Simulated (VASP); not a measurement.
# Ca2Si (P1) in VASP: single point with r2SCAN

Aim: the single point of Ca2Si with r2SCAN.

Everything below comes from runs of VASP 6.6.1. Logs are shortened: lines on timing, memory, paths and dates and some standing lists are left out, and cuts for length are marked.

### Step 1. The cell of the first run

The typed cell holds 3 atoms: a = 5.089 Å, b = 5.089 Å, c = 5.089 Å, α = 60.00°, β = 60.00°, γ = 60.00°.

### Step 2. Single point, r2SCAN

Input file POSCAR:

```
Ca2Si
1.0
    0.0000000000      3.5987200000      3.5987200000
    3.5987200000      0.0000000000      3.5987200000
    3.5987200000      3.5987200000      0.0000000000
Ca Si
2 1
Direct
    0.7273709819      0.7662639772      0.7562740363
    0.2483355193      0.2472690290      0.2449265294
    0.0167845790     -0.0041775965      0.0043521030
```

Input file INCAR.step1:

```
SYSTEM = Ca2Si
PREC = Accurate
ENCUT = 440
ISMEAR = -1
SIGMA = 0.112
LREAL = .False.
LASPH = .True.
NELM = 120
NBANDS = 19
GGA = PE
ALGO = Normal
EDIFF = 1E-5
LWAVE = .True.
LCHARG = .False.
GGA_COMPAT = .False.
```

Input file INCAR.step2:

```
SYSTEM = Ca2Si
PREC = Accurate
ENCUT = 440
EDIFF = 1E-6
ISMEAR = -1
SIGMA = 0.112
LREAL = .False.
LASPH = .True.
NELM = 120
ALGO = Normal
ISIF = 2
LWAVE = .False.
LCHARG = .True.
METAGGA = R2SCAN
LMIXTAU = .True.
LELF = .True.
LVHAR = .True.
NBANDS = 19
ISTART = 1
GGA_COMPAT = .False.
```

Input file KPOINTS:

```
Automatic mesh
0
Gamma
  4 4 4
  0 0 0
```

Potentials or basis: VASP PAW PBE potentials, release 64 (Ca_sv, Si).

Launch:

```
cat potpaw_PBE.64/Ca_sv/POTCAR potpaw_PBE.64/Si/POTCAR > POTCAR
cp INCAR.step1 INCAR
mpirun -np 1 vasp_std > vasp.out
cp INCAR.step2 INCAR
mpirun -np 1 vasp_std > vasp.out
```

OUTCAR:

```text
SYSTEM = Ca2Si
   PREC = Accurate
   ENCUT = 440
   EDIFF = 1E-6
   ISMEAR = -1
   LREAL = .False.
   LASPH = .True.
   NELM = 120
   ISIF = 2
   METAGGA = R2SCAN
   ISTART = 1

 ion  position               nearest neighbor table
   1  0.727  0.766  0.756-   3 2.95   3 3.13
   2  0.248  0.247  0.245-   3 3.01   3 3.11   3 3.16
   3  0.017  0.996  0.004-   1 2.95   2 3.01   2 3.11   1 3.13   2 3.16

  LATTYP: Found a face centered cubic cell.
 ALAT       =     7.1974400000

  Lattice vectors:

 A1 = (   0.0000000000,   3.5987200000,   3.5987200000)
 A2 = (   3.5987200000,   0.0000000000,   3.5987200000)
 A3 = (   3.5987200000,   3.5987200000,   0.0000000000)

Analysis of symmetry for initial positions (statically):
=====================================================================
 Subroutine PRICEL returns:
 Original cell was already a primitive cell.

 Routine SETGRP: Setting up the symmetry group for a
 face centered cubic supercell.

 Subroutine GETGRP returns: Found  1 space group operations
 (whereof  1 operations were pure point group operations)
 out of a pool of 48 trial point group operations.

The static configuration has the point symmetry C_1 .

Analysis of symmetry for dynamics (positions and initial velocities):
=====================================================================
 Subroutine PRICEL returns:
 Original cell was already a primitive cell.

 Routine SETGRP: Setting up the symmetry group for a
 face centered cubic supercell.

 Subroutine GETGRP returns: Found  1 space group operations
 (whereof  1 operations were pure point group operations)
 out of a pool of 48 trial point group operations.

The dynamic configuration has the point symmetry C_1 .

 Subroutine INISYM returns: Found  1 space group operations
 (whereof  1 operations are pure point group operations),
 and found     1 'primitive' translations

----------------------------------------------------------------------------------------

                                     Primitive cell

  volume of cell :      93.2125

  direct lattice vectors                    reciprocal lattice vectors
     0.000000000  3.598720000  3.598720000    -0.138938289  0.138938289  0.138938289
     3.598720000  0.000000000  3.598720000     0.138938289 -0.138938289  0.138938289
     3.598720000  3.598720000  0.000000000     0.138938289  0.138938289 -0.138938289

  length of vectors
     5.089358631  5.089358631  5.089358631     0.240648176  0.240648176  0.240648176

  position of ions in fractional coordinates (direct lattice)
     0.727370982  0.766263977  0.756274036
     0.248335519  0.247269029  0.244926529
     0.016784579  0.995822404  0.004352103

  ion indices of the primitive-cell ions
   primitive index   ion index
                 1           1
                 2           2
                 3           3

----------------------------------------------------------------------------------------

 KPOINTS: Automatic mesh

Automatic generation of k-mesh.
 Grid dimensions read from file:
 generate k-points for:    4    4    4

 Generating k-lattice:

  Cartesian coordinates                     Fractional coordinates (reciprocal lattice)
    -0.034734572  0.034734572  0.034734572     0.250000000  0.000000000  0.000000000
     0.034734572 -0.034734572  0.034734572     0.000000000  0.250000000  0.000000000
     0.034734572  0.034734572 -0.034734572     0.000000000  0.000000000  0.250000000

  Length of vectors
     0.060162044  0.060162044  0.060162044

  Shift w.r.t. Gamma in fractional coordinates (k-lattice)
     0.000000000  0.000000000  0.000000000

 Subroutine IBZKPT returns following result:
 ===========================================

 Found     36 irreducible k-points:

 Following reciprocal coordinates:
            Coordinates               Weight
  0.000000  0.000000  0.000000      1.000000
  0.250000  0.000000  0.000000      2.000000
  0.000000  0.250000  0.000000      2.000000
  0.000000  0.000000  0.250000      2.000000
  0.250000  0.250000  0.250000      2.000000
  0.500000  0.000000  0.000000      1.000000
[... 16 lines left out ...]
  0.250000  0.500000  0.500000      2.000000
  0.500000  0.000000  0.250000      2.000000
 [... further k-points ...]
   k-points           NKPTS =     36   k-points in BZ     NKDIM =     36   number of bands    NBANDS=     19
   number of dos      NEDOS =    301   number of ions     NIONS =      3
   total plane-waves  NPLWV =  46656
   dimension x,y,z NGX =    36 NGY =   36 NGZ =   36
   dimension x,y,z NGXF=    72 NGYF=   72 NGZF=   72
   ions per type =               2   1
   NGX,Y,Z   is equivalent  to a cutoff of  11.76, 11.76, 11.76 a.u.
   NGXF,Y,Z  is equivalent  to a cutoff of  23.52, 23.52, 23.52 a.u.
 SYSTEM =  Ca2Si
   PREC   = accura    normal or accurate (medium, high low for compatibility)
   ISTART =      1    job   : 0-new  1-cont  2-samecut
   ICHARG =      0    charge: 1-file 2-atom 10-const
   ISPIN  =      1    spin polarized calculation?
   LNONCOLLINEAR =      F non collinear calculations
   LSORBIT =      F    spin-orbit coupling
   LASPH  =      T    aspherical Exc in radial PAW
   ENCUT  =  440.0 eV  32.34 Ry    5.69 a.u.   8.70  8.70  8.70*2*pi/ulx,y,z
   NELM   =    120;   NELMIN=  2; NELMDL=  0     # of ELM steps
   EDIFF  = 0.1E-05   stopping-criterion for ELM
   LREAL  =      F    real-space projection
   EDIFFG = 0.1E-04   stopping-criterion for IOM
   NSW    =      0    number of steps for IOM
   IBRION =     -1    ionic relax: 0-MD 1-quasi-New 2-CG
   NFREE  =      0    steps in history (QN), initial steepest desc. (CG)
   ISIF   =      2    stress and relaxation
   ISYM   =      2    0-nonsym 1-usesym 2-fastsym
   POTIM  = 0.5000    time-step for ionic-motion
   TEBEG  =    0.0;   TEEND  =   0.0 temperature during run
   PSTRESS=    0.0 pullay stress
   NELECT =      24.0000    total number of electrons
   NUPDOWN=      -1.0000    fix difference up-down
   EMIN   =  10.00;   EMAX   =-10.00  energy-range for DOS
   EFERMI =   0.00;   METHOD = LEGACY
   ISMEAR =    -1;   SIGMA  =   0.11  broadening in eV -4-tet -1-fermi 0-gaus
   EFERMI_NEDOS =   21; number of points for ismear=-14 and -15
   IALGO  =     38    algorithm
   IMIX   =      4    mixing-type and parameters
     AMIX     =   0.40;   BMIX     =  1.00
     AMIX_MAG =   1.60;   BMIX_MAG =  1.00
  volume/ion in A,a.u.               =      31.07       209.68
  Fermi-wavevector in a.u.,A,eV,Ry     =   1.041487  1.968125 14.758174  1.084695
  Thomas-Fermi vector in A             =   2.176110
   LORBIT       =      0    0 simple, 1 ext, 2 COOP (PROOUT), +10 PAW based schemes
   METAGGA = R2SCAN    functional components
   LHFCALC =     F    Hartree Fock is set to
   AEXX    =    0.0000 exact exchange contribution
   IVDW    =     0    specifies the selected vdW correction
   LEPSILON=     F    determine dielectric tensor
   LRPA    =     F    only Hartree local field effects (RPA)
 non-spin polarized calculation
  energy-cutoff  :      440.00
  volume of cell :       93.21
 maximum number of plane-waves:      1964
 NGX is ok and might be reduce to    36
   NGX = 17   NGY = 17   NGZ = 17

 number of electron      23.9999999 magnetization

 Free energy of the ion-electron system (eV)
  ---------------------------------------------------
  ext. energy  EPLUGINS =         0.00000000
  ---------------------------------------------------
  free energy    TOTEN  =       -24.38243544 eV

  energy without entropy =      -24.37166229  energy(sigma->0) =      -24.37704886

 E-fermi :   2.6884     XC(G=0):  -8.6991

 val. band max:        2.1694567765   @ k =   0.0000   0.5000   0.5000
 cond. band min:       2.9248830281   @ k =   0.5000   0.0000   0.5000
 fundamental gap:      0.7554262516
 Fermi energy:         2.6884232878

 k-point     1 :       0.0000    0.0000    0.0000
  band No.  band energies     occupation
      1     -40.1574      2.00000
      2     -40.1156      2.00000
      3     -20.3483      2.00000
      4     -20.3444      2.00000
      5     -20.3352      2.00000
      6     -20.2157      2.00000
[... 11 lines left out ...]
     18       7.4881      0.00000
     19       8.0959      0.00000

 k-point     2 :       0.2500    0.0000    0.0000
  band No.  band energies     occupation
      1     -40.1514      2.00000
      2     -40.1213      2.00000
      3     -20.3348      2.00000
      4     -20.3269      2.00000
      5     -20.3213      2.00000
      6     -20.2356      2.00000
[... 11 lines left out ...]
     18       6.6714      0.00000
     19       6.8452      0.00000

 k-point     3 :       0.0000    0.2500    0.0000
  band No.  band energies     occupation
      1     -40.1514      2.00000
      2     -40.1213      2.00000
      3     -20.3356      2.00000
      4     -20.3286      2.00000
      5     -20.3184      2.00000
      6     -20.2399      2.00000
[... 11 lines left out ...]
     18       6.7704      0.00000
     19       7.0102      0.00000

 k-point     4 :       0.0000    0.0000    0.2500
  band No.  band energies     occupation
      1     -40.1513      2.00000
      2     -40.1214      2.00000
      3     -20.3352      2.00000
      4     -20.3296      2.00000
      5     -20.3186      2.00000
      6     -20.2388      2.00000
[... 407 lines left out ...]
     18       6.6879      0.00000
     19       6.8270      0.00000

 k-point    23 :       0.2500    0.5000    0.5000
  band No.  band energies     occupation
      1     -40.1412      2.00000
      2     -40.1310      2.00000
      3     -20.3730      2.00000
      4     -20.3436      2.00000
      5     -20.3311      2.00000
      6     -20.2295      2.00000
[... 11 lines left out ...]
     18       6.5892      0.00000
     19       6.8824      0.00000

 k-point    24 :       0.5000    0.0000    0.2500
  band No.  band energies     occupation
      1     -40.1423      2.00000
      2     -40.1300      2.00000
      3     -20.3643      2.00000
      4     -20.3461      2.00000
      5     -20.3396      2.00000
      6     -20.2227      2.00000
[... 11 lines left out ...]
     18       6.6082      0.00000
     19       6.8260      0.00000

 [... further k-points ...]

------------------------ aborting loop because EDIFF is reached ----------------------------------------

  FORCE on cell =-STRESS in cart. coord.  units (eV):
  Direction    XX          YY          ZZ          XY          YZ          ZX
  --------------------------------------------------------------------------------------
  -------------------------------------------------------------------------------------
  Total       -0.0794964     -0.2290579     -0.1676437     -0.0433743      0.2478953     -0.0751987
  in kB       -1.3664194     -3.9371480     -2.8815341     -0.7455362      4.2609323     -1.2925485
  external PRESSURE =      -2.7283672 kB  Pullay stress =       0.0000000 kB

 VOLUME and BASIS-vectors are now :
 -----------------------------------------------------------------------------
  energy-cutoff  :      440.00
  volume of cell :       93.21
      direct lattice vectors                 reciprocal lattice vectors
     0.000000000  3.598720000  3.598720000    -0.138938289  0.138938289  0.138938289
     3.598720000  0.000000000  3.598720000     0.138938289 -0.138938289  0.138938289
     3.598720000  3.598720000  0.000000000     0.138938289  0.138938289 -0.138938289

 POSITION                                       TOTAL-FORCE (eV/Angst)
 -----------------------------------------------------------------------------------
      5.47919      5.33922      5.37517        -0.393789      0.345632      0.198965
      1.77127      1.77511      1.78354         0.276736      0.137982      0.117533
      3.59935      0.07607      3.64409         0.117053     -0.483615     -0.316498
 -----------------------------------------------------------------------------------
    total drift:                               -0.000592      0.000912     -0.000524

  FREE ENERGIE OF THE ION-ELECTRON SYSTEM (eV)
  ---------------------------------------------------
  free  energy   TOTEN  =       -24.3824354368 eV

  energy  without entropy=      -24.3716622896  energy(sigma->0) =      -24.37704886
```

Run time: 4.2 min. Hardware: 1 thread of Intel Xeon 8481C, shared host; peak memory 0.24 GiB.

What came out:

| Property | Result |
| --- | --- |
| Free energy | -24.3824 eV |
| Pressure | -0.3 GPa |
| Largest force | 0.590 eV/Å |
| Band gap on the k mesh | 0.76 eV (least direct gap 0.77 eV) |

Forces in eV/Å, atoms in the order of the input:
```
Ca  -0.394  0.346  0.199
Ca   0.277  0.138  0.118
Si   0.117 -0.484 -0.316
```

Caveat: the atoms stand as in a frame of molecular dynamics; semilocal functionals underestimate gaps, and a narrow one can read as zero; the PAW data sets were made with another functional, which shifts forces and pressure a little.
